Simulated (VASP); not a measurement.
# NbC (Niobocarbide) with PBE + D3(BJ): from relaxation to properties

Aim: relax NbC (Niobocarbide), then compute properties on the relaxed cell. The steps: full relaxation (PBE + D3(BJ)), second relaxation, density, ELF and potential (PBE + D3(BJ)), band structure (PBE + D3(BJ)), total and projected DOS (PBE + D3(BJ)), vibrations at Γ (PBE + D3(BJ)), volume scan with PBE + D3(BJ) and fit for PBE + D3(BJ). The start is a cell from a database of measured crystal structures.

Calculated with VASP 6.6.1; PBE with D3(BJ); plane waves and PAW (Nb_sv, C).

### 1. The starting structure

Before any relaxation, the start is as follows. Symmetry: Fm-3m, No. 225, cubic system. The conventional cell has a = 4.469 Å, b = 4.469 Å, c = 4.469 Å, α = 90.00°, β = 90.00°, γ = 90.00°. Nearest to Nb lie 6 C at 2.23 Å. Nearest to C lie 6 Nb at 2.23 Å. Farther neighbours are not listed.

### 2. Full relaxation (PBE + D3(BJ))

Properties are meant for the cell that this level of theory prefers, so cell and atoms are relaxed first (ISIF = 3) until forces and stress are small; EDIFFG sets the threshold. PBE, the usual starting point, adds the gradient of the density. A dispersion term adds the long-range attraction that semilocal functionals lack. D3 with Becke-Johnson damping keeps a finite attraction at short range.

INCAR reads:

```
SYSTEM = NbC
PREC = Accurate
ENCUT = 520
EDIFF = 1E-06
NELM = 100
ISMEAR = 0
SIGMA = 0.05
LREAL = .FALSE.
ALGO = Normal
GGA = PE
IVDW = 12
NBANDS = 14
LASPH = .TRUE.
LORBIT = 11
LWAVE = .FALSE.
LCHARG = .FALSE.
KPAR = 2
IBRION = 2
NSW = 60
ISIF = 3
EDIFFG = -0.01
```

POSCAR reads:

```
NbC
1.0
    0.0000000000      2.2345500000      2.2345500000
    2.2345500000      0.0000000000      2.2345500000
    2.2345500000      2.2345500000      0.0000000000
Nb C
1 1
Direct
    0.0000000000      0.0000000000      0.0000000000
    0.5000000000      0.5000000000      0.5000000000
```

KPOINTS reads:

```
Automatic mesh
0
Gamma
7 7 7
0 0 0
```

Potentials, in the order of the species: Nb_sv and C (PBE family, release 64).

Launch:

```
> mpirun -np 2 vasp_std
```

The program printed:

```text
[banner, memory and clock lines left out]
running    2 mpi-ranks, on    1 nodes
 distrk:  each k-point on    1 cores,    2 groups
 distr:  one band on    1 cores,    1 groups

 POSCAR found type information on POSCAR NbC
 POSCAR found :  2 types and       2 ions
 LDA part: xc-table for (Slater+PW92), standard interpolation
 POSCAR, INCAR and KPOINTS ok, starting setup
 FFT: planning ... GRIDC
 FFT: planning ... GRID_SOFT
 FFT: planning ... GRID
 WAVECAR not read
 entering main loop
       N       E                     dE             d eps       ncg     rms          rms(c)
DAV:   1     0.148334550492E+03    0.14833E+03   -0.91110E+03   560   0.121E+03
DAV:   2    -0.167746750569E+02   -0.16511E+03   -0.15567E+03   668   0.429E+02
DAV:   3    -0.239257486469E+02   -0.71511E+01   -0.70146E+01   820   0.779E+01
DAV:   4    -0.242914652306E+02   -0.36572E+00   -0.36542E+00   762   0.164E+01
DAV:   5    -0.243004476398E+02   -0.89824E-02   -0.89811E-02   850   0.219E+00    0.130E+01
DAV:   6    -0.206395049734E+02    0.36609E+01   -0.97880E+00   842   0.328E+01    0.352E+00
DAV:   7    -0.205468857868E+02    0.92619E-01   -0.53128E-01   730   0.802E+00    0.240E+00
DAV:   8    -0.205506156044E+02   -0.37298E-02   -0.17508E-01   880   0.435E+00    0.155E+00
DAV:   9    -0.205395509487E+02    0.11065E-01   -0.37329E-02   776   0.198E+00    0.323E-01
DAV:  10    -0.205400668857E+02   -0.51594E-03   -0.14705E-03   722   0.459E-01    0.373E-02
DAV:  11    -0.205400363518E+02    0.30534E-04   -0.11456E-04   750   0.938E-02    0.147E-02
DAV:  12    -0.205400350107E+02    0.13411E-05   -0.61105E-06   734   0.267E-02    0.192E-03
DAV:  13    -0.205400348962E+02    0.11450E-06   -0.19476E-07   424   0.650E-03
   1 F= -.21519140E+02 E0= -.21518125E+02  d E =-.215191E+02
 curvature:   0.00 expect dE= 0.000E+00 dE for cont linesearch  0.000E+00
 trial: gam= 0.00000 g(F)=  0.249E-63 g(S)=  0.286E-01 ort = 0.000E+00 (trialstep = 0.100E+01)
 search vector abs. value=  0.286E-01
 bond charge predicted
       N       E                     dE             d eps       ncg     rms          rms(c)
DAV:   1    -0.207314253189E+02   -0.19139E+00   -0.83610E+00   632   0.411E+01    0.437E+00
DAV:   2    -0.205102401196E+02    0.22119E+00   -0.65132E-01   740   0.114E+01    0.151E+00
DAV:   3    -0.204667914032E+02    0.43449E-01   -0.15600E-01   856   0.343E+00    0.453E-01
DAV:   4    -0.204701714665E+02   -0.33801E-02   -0.18733E-02  1020   0.116E+00    0.446E-01
DAV:   5    -0.204743094149E+02   -0.41379E-02   -0.35789E-03   978   0.419E-01    0.139E-01
DAV:   6    -0.204752031520E+02   -0.89374E-03   -0.28652E-03  1030   0.417E-01    0.413E-02
DAV:   7    -0.204751822394E+02    0.20913E-04   -0.75630E-05   754   0.852E-02    0.500E-03
DAV:   8    -0.204751829082E+02   -0.66873E-06   -0.92061E-06   898   0.189E-02
   2 F= -.21502069E+02 E0= -.21501057E+02  d E =0.170702E-01
 trial-energy change:    0.017070  1 .order    0.017713   -0.028608    0.064034
 step:   0.3178(harm=  0.3088)  dis= 0.00000  next Energy=   -21.523706 (dE=-0.457E-02)
 bond charge predicted
       N       E                     dE             d eps       ncg     rms          rms(c)
DAV:   1    -0.206463425596E+02   -0.17116E+00   -0.38559E+00   626   0.280E+01    0.282E+00
DAV:   2    -0.205480439418E+02    0.98299E-01   -0.35268E-01   756   0.822E+00    0.106E+00
DAV:   3    -0.205269521835E+02    0.21092E-01   -0.59770E-02   844   0.208E+00    0.266E-01
DAV:   4    -0.205275697564E+02   -0.61757E-03   -0.14466E-02   974   0.105E+00    0.294E-01
DAV:   5    -0.205287380284E+02   -0.11683E-02   -0.64951E-04   714   0.214E-01    0.171E-01
DAV:   6    -0.205298043206E+02   -0.10663E-02   -0.30011E-03  1010   0.363E-01    0.412E-02
DAV:   7    -0.205297942953E+02    0.10025E-04   -0.55846E-05   634   0.757E-02    0.124E-02
DAV:   8    -0.205297926194E+02    0.16759E-05   -0.73254E-06   898   0.212E-02    0.284E-03
DAV:   9    -0.205297927537E+02   -0.13432E-06   -0.90752E-08   346   0.294E-03
   3 F= -.21523750E+02 E0= -.21522737E+02  d E =-.461059E-02
 curvature:  -0.15 expect dE=-0.327E-06 dE for cont linesearch -0.327E-06
 trial: gam=-0.00853 g(F)=  0.150E-62 g(S)=  0.212E-05 ort = 0.246E-03 (trialstep = 0.864E+00)
 search vector abs. value=  0.256E-09
 reached required accuracy - stopping structural energy minimisation
```

Run time: 14 s. Hardware: 2 MPI ranks of Intel Xeon Platinum 8488C (Sapphire Rapids), shared host; peak memory 0.28 GiB; 22 s of CPU time.

Lines that name or quote the potential files are left out of all logs, and their timing lines are given in words.

From OUTCAR (step 2):

```text
ion  position               nearest neighbor table
   1  0.000  0.000  0.000-   2 2.23   2 2.23   2 2.23   2 2.23   2 2.23   2 2.23
   2  0.500  0.500  0.500-   1 2.23   1 2.23   1 2.23   1 2.23   1 2.23   1 2.23

  LATTYP: Found a face centered cubic cell.
 ALAT       =     4.4691000000

 Subroutine GETGRP returns: Found 48 space group operations
 (whereof 48 operations were pure point group operations)

The static configuration has the point symmetry O_h .

 Found     20 irreducible k-points:

   k-points           NKPTS =     20   k-points in BZ     NKDIM =     20   number of bands    NBANDS=     14

   dimension x,y,z NGX =    24 NGY =   24 NGZ =   24
   dimension x,y,z NGXF=    48 NGYF=   48 NGZF=   48

   ENCUT  =  520.0 eV  38.22 Ry    6.18 a.u.   5.88  5.88  5.88*2*pi/ulx,y,z

   NELECT =      17.0000    total number of electrons

 k-points in reciprocal lattice and weights: Automatic mesh
   0.00000000  0.00000000  0.00000000       0.003
   0.14285714  0.00000000  0.00000000       0.023
   0.28571429  0.00000000  0.00000000       0.023
   0.42857143  0.00000000  0.00000000       0.023
   0.14285714  0.14285714  0.00000000       0.017
   0.28571429  0.14285714  0.00000000       0.070
   0.42857143  0.14285714  0.00000000       0.070
  -0.42857143  0.14285714  0.00000000       0.070
  -0.28571429  0.14285714  0.00000000       0.070
[...]
-0.42857143  0.42857143  0.14285714       0.070
  -0.28571429  0.42857143  0.14285714       0.070

 Edisp (eV)   -1.02689

 average (electrostatic) potential at core
       1 -76.6678       2 -42.0854

 E-fermi :  12.9107

 k-point     1 :       0.0000    0.0000    0.0000
  band No.  band energies     occupation
    ...
      7      11.4517      2.00000
      8      11.4517      2.00000
      9      12.5836      2.00000
     10      12.5836      2.00000
     11      12.5836      2.00000
     12      13.1512      0.00000
     13      13.1512      0.00000
     14      20.6020      0.00000

 k-point     2 :       0.1429    0.0000    0.0000
  band No.  band energies     occupation
    ...
      6       9.8165      2.00000
      7      10.2435      2.00000
      8      10.2435      2.00000
      9      12.1512      2.00000
     10      12.1512      2.00000
     11      13.3313      0.00000
     12      15.8181      0.00000
     13      15.8181      0.00000
     14      21.4280      0.00000

 k-point     3 :       0.2857    0.0000    0.0000
  band No.  band energies     occupation
    ...
      4     -18.7103      2.00000
      5       1.1104      2.00000
      6       7.5155      2.00000
      7       8.5809      2.00000
      8       8.5809      2.00000
      9      13.3831      0.00000
     10      13.3831      0.00000
     11      14.2551      0.00000
     12      18.9728      0.00000
     13      18.9728      0.00000
    ...

 Edisp (eV)   -0.99396

  Total      -0.00541    -0.00541    -0.00541     0.00000     0.00000    -0.00000
  in kB      -0.39390    -0.39390    -0.39390     0.00000     0.00000    -0.00000
  external pressure =       -0.39 kB  Pullay stress =        0.00 kB

  energy-cutoff  :      520.00
  volume of cell :       21.99
      direct lattice vectors                 reciprocal lattice vectors
     0.000000000  2.223778748  2.223778748    -0.224842512  0.224842512  0.224842512
     2.223778748  0.000000000  2.223778748     0.224842512 -0.224842512  0.224842512
     2.223778748  2.223778748  0.000000000     0.224842512  0.224842512 -0.224842512

 POSITION                                       TOTAL-FORCE (eV/Angst)
 -----------------------------------------------------------------------------------
      0.00000      0.00000      0.00000        -0.000000     -0.000000     -0.000000
      2.22378      2.22378      2.22378         0.000000      0.000000      0.000000
 -----------------------------------------------------------------------------------
    total drift:                                0.000000     -0.000000     -0.000000

  FREE ENERGIE OF THE ION-ELECTRON SYSTEM (eV)
  ---------------------------------------------------
  free  energy   TOTEN  =       -21.5237501730 eV

  energy  without entropy=      -21.5217233353  energy(sigma->0) =      -21.52273675

 reached required accuracy - stopping structural energy minimisation

 total charge
# of ion       s       p       d       tot
------------------------------------------
    1        2.169   6.091   2.399  10.659
    2        0.881   1.551   0.000   2.432
--------------------------------------------------
tot          3.050   7.642   2.399  13.091

[... 3 further parts left out ...]
```

CONTCAR:

```
NbC
   1.00000000000000
     0.0000000000000000    2.2237787477964970    2.2237787477964970
     2.2237787477964970    0.0000000000000000    2.2237787477964970
     2.2237787477964970    2.2237787477964970    0.0000000000000000
  Nb              C
     1     1
Direct
     0.0000000000000000    0.0000000000000000    0.0000000000000000
     0.5000000000000000    0.5000000000000000    0.5000000000000000
```

This run has no spin polarisation. Its electron count is odd, so without a moment it is a metal by construction. The k-mesh is coarse for a metal. Dispersion corrections of this kind ignore metallic screening and tend to overbind metals. The run keeps the 48 symmetry operations of its start, so it cannot find a distortion of lower symmetry.

Step by step:

```
step  energy less that of the first step (eV)  largest force (eV/Å)  pressure (GPa)  volume (Å³)
   1                                   0.0000                0.0000           -4.51        22.32
   2                                   0.0171                0.0000           10.58        21.32
   3                                  -0.0046                0.0000           -0.04        21.99
```

```
conventional cell, symmetrised  before  after  change
                         a (Å)   4.469  4.448  -0.5 %
                         b (Å)   4.469  4.448  -0.5 %
                         c (Å)   4.469  4.448  -0.5 %
              volume (Å³/atom)   11.16  11.00  -1.4 %
```

The relaxed structure:

```cif
data_structure
_symmetry_space_group_name_H-M 'P 1'
_symmetry_Int_Tables_number 1
_cell_length_a 3.1449
_cell_length_b 3.1449
_cell_length_c 3.1449
_cell_angle_alpha 60.000
_cell_angle_beta 60.000
_cell_angle_gamma 60.000
_cell_volume 21.99
loop_
_atom_site_label
_atom_site_type_symbol
_atom_site_fract_x
_atom_site_fract_y
_atom_site_fract_z
_atom_site_occupancy
Nb1 Nb 0.00000 0.00000 0.00000 1
C2 C 0.50000 0.50000 0.50000 1
```

This step gave:

* electrons: 17
* bands: 14
* irreducible k-points: 20
* symmetry operations: 48
* free energy (TOTEN): -21.52 eV
* energy at zero smearing: -21.52 eV
* Fermi energy: 12.91 eV
* pressure: -0.03939 GPa
* metallic: yes
* SCF cycles over all ionic steps: 30

It ends with forces that vanish by symmetry and a pressure of -0.04 GPa. The volume lies -1.4 % from that of the database's start, which holds the thermal and zero-point expansion of its experiment.

### 3. Second relaxation

The basis stayed that of the start cell while the cell moved. A rerun from the cell reached resets it; the error of the finite cutoff stays.

INCAR is that of step 2.

POSCAR reads:

```
NbC
1.0
    0.0000000000      2.2237787478      2.2237787478
    2.2237787478      0.0000000000      2.2237787478
    2.2237787478      2.2237787478      0.0000000000
Nb C
1 1
Direct
    0.0000000000      0.0000000000      0.0000000000
    0.5000000000      0.5000000000      0.5000000000
```

KPOINTS is that of step 2.

Launch:

```
> mpirun -np 2 vasp_std
```

The program printed:

```text
[... set-up lines as in an earlier step ...]
 entering main loop
       N       E                     dE             d eps       ncg     rms          rms(c)
DAV:   1     0.140893710624E+03    0.14089E+03   -0.90979E+03   560   0.123E+03
DAV:   2    -0.170858747051E+02   -0.15798E+03   -0.15067E+03   668   0.423E+02
DAV:   3    -0.239795915307E+02   -0.68937E+01   -0.67537E+01   854   0.766E+01
DAV:   4    -0.242723962584E+02   -0.29280E+00   -0.29240E+00   732   0.139E+01
DAV:   5    -0.242792602889E+02   -0.68640E-02   -0.68617E-02   884   0.195E+00    0.132E+01
DAV:   6    -0.206170085769E+02    0.36623E+01   -0.96538E+00   842   0.329E+01    0.354E+00
DAV:   7    -0.205351317362E+02    0.81877E-01   -0.50271E-01   700   0.785E+00    0.244E+00
DAV:   8    -0.205390524097E+02   -0.39207E-02   -0.16474E-01   896   0.418E+00    0.151E+00
DAV:   9    -0.205290579799E+02    0.99944E-02   -0.32896E-02   736   0.184E+00    0.315E-01
DAV:  10    -0.205295769097E+02   -0.51893E-03   -0.14310E-03   724   0.452E-01    0.369E-02
DAV:  11    -0.205295482608E+02    0.28649E-04   -0.10598E-04   730   0.934E-02    0.119E-02
DAV:  12    -0.205295470384E+02    0.12224E-05   -0.58607E-06   798   0.279E-02    0.286E-03
DAV:  13    -0.205295469063E+02    0.13210E-06   -0.11598E-07   430   0.519E-03
   1 F= -.21523504E+02 E0= -.21522491E+02  d E =-.215235E+02
 curvature:   0.00 expect dE= 0.000E+00 dE for cont linesearch  0.000E+00
 trial: gam= 0.00000 g(F)=  0.126E-59 g(S)=  0.346E-05 ort = 0.000E+00 (trialstep = 0.100E+01)
 search vector abs. value=  0.346E-05
 reached required accuracy - stopping structural energy minimisation
```

It took 5.6 s on 2 MPI ranks; peak memory 0.27 GiB; 7.7 s of CPU time.

OUTCAR, selected parts (step 3):

```text
  LATTYP: Found a face centered cubic cell.
 ALAT       =     4.4475574956

The static configuration has the point symmetry O_h .

 Found     20 irreducible k-points:

   ENCUT  =  520.0 eV  38.22 Ry    6.18 a.u.   5.85  5.85  5.85*2*pi/ulx,y,z

   NELECT =      17.0000    total number of electrons

 E-fermi :  12.9108

 k-point     1 :       0.0000    0.0000    0.0000
  band No.  band energies     occupation
    ...
      7      11.4519      2.00000
      8      11.4519      2.00000
      9      12.5837      2.00000
     10      12.5837      2.00000
     11      12.5837      2.00000
     12      13.1514      0.00000
     13      13.1514      0.00000
     14      20.6019      0.00000

 k-point     2 :       0.1429    0.0000    0.0000
  band No.  band energies     occupation
    ...
      6       9.8166      2.00000
      7      10.2437      2.00000
      8      10.2437      2.00000
      9      12.1514      2.00000
     10      12.1514      2.00000
     11      13.3315      0.00000
     12      15.8184      0.00000
     13      15.8184      0.00000
     14      21.4281      0.00000

 Edisp (eV)   -0.99396

  Total      -0.00692    -0.00692    -0.00692    -0.00000     0.00000    -0.00000
  in kB      -0.50391    -0.50391    -0.50391    -0.00000     0.00000    -0.00000
  external pressure =       -0.50 kB  Pullay stress =        0.00 kB

 POSITION                                       TOTAL-FORCE (eV/Angst)
 -----------------------------------------------------------------------------------
      0.00000      0.00000      0.00000         0.000000      0.000000      0.000000
      2.22378      2.22378      2.22378        -0.000000     -0.000000     -0.000000
 -----------------------------------------------------------------------------------
    total drift:                                0.000000     -0.000000     -0.000000

  FREE ENERGIE OF THE ION-ELECTRON SYSTEM (eV)
  ---------------------------------------------------
  free  energy   TOTEN  =       -21.5235043256 eV

  energy  without entropy=      -21.5214776240  energy(sigma->0) =      -21.52249097

 total charge
# of ion       s       p       d       tot
------------------------------------------
    1        2.169   6.091   2.399  10.659
    2        0.881   1.551   0.000   2.432
--------------------------------------------------
tot          3.050   7.642   2.399  13.092

[... 6 parts as in an earlier step ...]

[... 6 further parts left out ...]
```

Little changed from the start: no atom moved by 0.005 Å and no cell edge by 0.1 %.

Numbers from this step:

* pressure: -0.05039 GPa
* SCF cycles over all ionic steps: 13

It ends with forces that vanish by symmetry and a pressure of -0.05 GPa. The volume moved by under 0.01 %: the run met its threshold at the first step.

[end of part 1 of 4]

[Lines on the potential files, build, host, timing and source positions are cut from VASP's logs without a mark.]

[Logs are printed without paths, hosts, clocks, repeated set-up lines and the standing remarks that a program may print on its own settings, such as how far it seeks lower states.]

[Hosts, paths, dates, database ids (printed as entryN), source tags and the programs' standing remarks are cut or masked in the printed files.]

[A measured line is paired with the nearest computed mode of its activity, which favours agreement.]

[In band tables of VASP the shares of atoms and orbitals are scaled to a sum of 1 inside the atoms' spheres.]
